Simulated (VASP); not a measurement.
# Settings for SiO₂: density of states

SiO₂, P3_121 (no. 152), 9 atoms in the cell. LDA; PAW potentials Si, O (LDA set). VASP 6.6.1.

Wanted: density of states by 0.5 eV bins within 4 %; centre of the states within 12 eV below the valence top within 0.01 eV.

What the run is for: density of states; Accuracy asked: tight; k mesh of the density: 5 × 5 × 4.

POSCAR:
```
SiO2
1.0
    4.9149661767      0.0000000000      0.0000000000
   -2.4574830884      4.2564855678      0.0000000000
    0.0000000000      0.0000000000      5.4313011400
Si O
3 6
Direct
    0.4689114100      0.0000000000      0.3333333333
    0.0000000000      0.4689114100      0.6666666667
    0.5310885900      0.5310885900      0.0000000000
    0.8558288200      0.5866057100      0.8817756867
    0.7307768900      0.1441711800      0.5484423533
    0.4133942900      0.2692231100      0.2151090200
    0.1441711800      0.7307768900      0.4515576467
    0.5866057100      0.8558288200      0.1182243133
    0.2692231100      0.4133942900      0.7848909800
```

The series start from Plane-wave cutoff (eV): 460; k-point mesh: 9 × 9 × 7; Energy points (NEDOS): 2001; Occupations for the DOS: ISMEAR=-5; Electronic threshold (eV): 1e-6; Precision mode (PREC): Accurate. Each series keeps the choices made before it, and each single choice may use up half of a tolerance. Times cover all steps of a run.

## Plane-wave cutoff (eV)

| Plane-wave cutoff (eV) | Density of states by 0.5 eV bins, largest deviation against the largest value | Centre of the states within 12 eV below the valence top (eV) | Time (s) |
|---|---|---|---|
| 320 | 2.2 % | -3.172 | 12 |
| 400 | 1.6 % | -3.170 | 15 |
| 460 | 0.22 % | -3.167 | 20 |
| 520 | 0.31 % | -3.167 | 30 |
| 640 (reference) | 0 % | -3.166 | 48 |

Chosen: 400, the loosest value from which every tighter one stays within half of the tolerance.

## k-point mesh

| k-point mesh | Density of states by 0.5 eV bins, largest deviation against the largest value | Centre of the states within 12 eV below the valence top (eV) | Time (s) |
|---|---|---|---|
| 4 × 4 × 3 | 14 % | -3.139 | 8.5 |
| 5 × 5 × 4 | 6.7 % | -3.158 | 11 |
| 6 × 6 × 5 | 3.3 % | -3.167 | 11 |
| 7 × 7 × 6 | 5.8 % | -3.155 | 11 |
| 9 × 9 × 7 | 1.1 % | -3.170 | 15 |
| 10 × 10 × 8 | 1.5 % | -3.164 | 17 |
| 13 × 13 × 10 | 0.91 % | -3.171 | 30 |
| 15 × 15 × 12 (reference) | 0 % | -3.170 | 44 |

Chosen: 13 × 13 × 10.

## Energy points (NEDOS)

| Energy points (NEDOS) | Density of states by 0.5 eV bins, largest deviation against the largest value | Centre of the states within 12 eV below the valence top (eV) | Time (s) |
|---|---|---|---|
| 301 | 22 % | -3.196 | 30 |
| 501 | 12 % | -3.178 | 25 |
| 1001 | 2.8 % | -3.169 | 26 |
| 2001 | 0.6 % | -3.171 | 30 |
| 4001 (reference) | 0 % | -3.169 | 29 |

Chosen: 2001.

Taking the looser value saves no time here.

## Occupations for the DOS

| Occupations for the DOS | Density of states by 0.5 eV bins, largest deviation against the largest value | Centre of the states within 12 eV below the valence top (eV) | Time (s) |
|---|---|---|---|
| ISMEAR=-5 | 0 % | -3.171 | 30 |
| ISMEAR=-4 | 0 % | -3.171 | 25 |
| ISMEAR=0 SIGMA=0.05 | 2.4 % | – | 24 |
| ISMEAR=0 SIGMA=0.1 | 7.1 % | – | 26 |
| ISMEAR=-15 SIGMA=0.025 | 0 % | -3.171 | 26 |

Chosen: ISMEAR=-5; no other choice that stays within half of the tolerance saves 30 % of the time.

## Electronic threshold (eV)

| Electronic threshold (eV) | Density of states by 0.5 eV bins, largest deviation against the largest value | Centre of the states within 12 eV below the valence top (eV) | Time (s) |
|---|---|---|---|
| 0.001 | 0.28 % | -3.170 | 22 |
| 0.0001 | 0.1 % | -3.171 | 23 |
| 1e-5 | 0.011 % | -3.171 | 27 |
| 1e-6 (reference) | 0 % | -3.171 | 30 |

Chosen: 0.001.

## Precision mode (PREC)

| Precision mode (PREC) | Density of states by 0.5 eV bins, largest deviation against the largest value | Centre of the states within 12 eV below the valence top (eV) | Time (s) |
|---|---|---|---|
| Normal | 0.089 % | -3.170 | 18 |
| Accurate (reference) | 0 % | -3.170 | 22 |

Chosen: Normal.

## All choices together

| Input | Density of states by 0.5 eV bins, largest deviation against the largest value | Centre of the states within 12 eV below the valence top (eV) | Time (s) |
|---|---|---|---|
| defaults for smearing, thresholds and mesh (naive) | 16 % | -3.166 | 8.1 |
| chosen settings | 0.74 % | -3.170 | 18 |
| reference settings throughout | 0 % | -3.167 | 119 |

The tolerance is met.

## The input

INCAR.step1:
```
SYSTEM = SiO2
ALGO = Normal
EDIFF = 0.001
EFERMI = MIDGAP
ENCUT = 400
GGA = CA
GGA_COMPAT = .FALSE.
ISMEAR = 0
KPAR = 8
LASPH = .TRUE.
LCHARG = .TRUE.
LREAL = .FALSE.
LWAVE = .FALSE.
NBANDS = 54
NELM = 120
PREC = Normal
SIGMA = 0.03
```

INCAR.step2, as INCAR.step1 but for:
```
- ISMEAR = 0
- LCHARG = .TRUE.
- SIGMA = 0.03
+ EMAX = 11.6551
+ EMIN = -13.3449
+ ICHARG = 11
+ ISMEAR = -5
+ LCHARG = .FALSE.
+ LORBIT = 11
+ NEDOS = 2001
```

KPOINTS.step1:
```
k-points
0
Gamma
  5 5 4
```

KPOINTS.step2:
```
Automatic mesh
0
Gamma
  13 13 10
  0 0 0
```

Commands (each step's output is kept before the next begins):
```
cat potpaw_LDA.64/Si/POTCAR potpaw_LDA.64/O/POTCAR > POTCAR
cp INCAR.step1 INCAR
cp KPOINTS.step1 KPOINTS
mpirun -np 8 vasp_std > vasp.out
cp INCAR.step2 INCAR
cp KPOINTS.step2 KPOINTS
mpirun -np 8 vasp_std > vasp.out
```

The chosen input took VASP 6.6.1 18 s on 8 cores (Intel Xeon 6975P-C (Granite Rapids)), a shared host.

## An input that fails: tetrahedra on too few k points

VASP's message: IBZKPT: tetrahedron method fails for NKPT<4. NKPT = 1.

k mesh: 9 × 9 × 7 becomes 1 × 1 × 1.

Changes against the starting input:
```
(step 2)
- NELM = 120
- KPAR = 8
+ NELM = 77
```
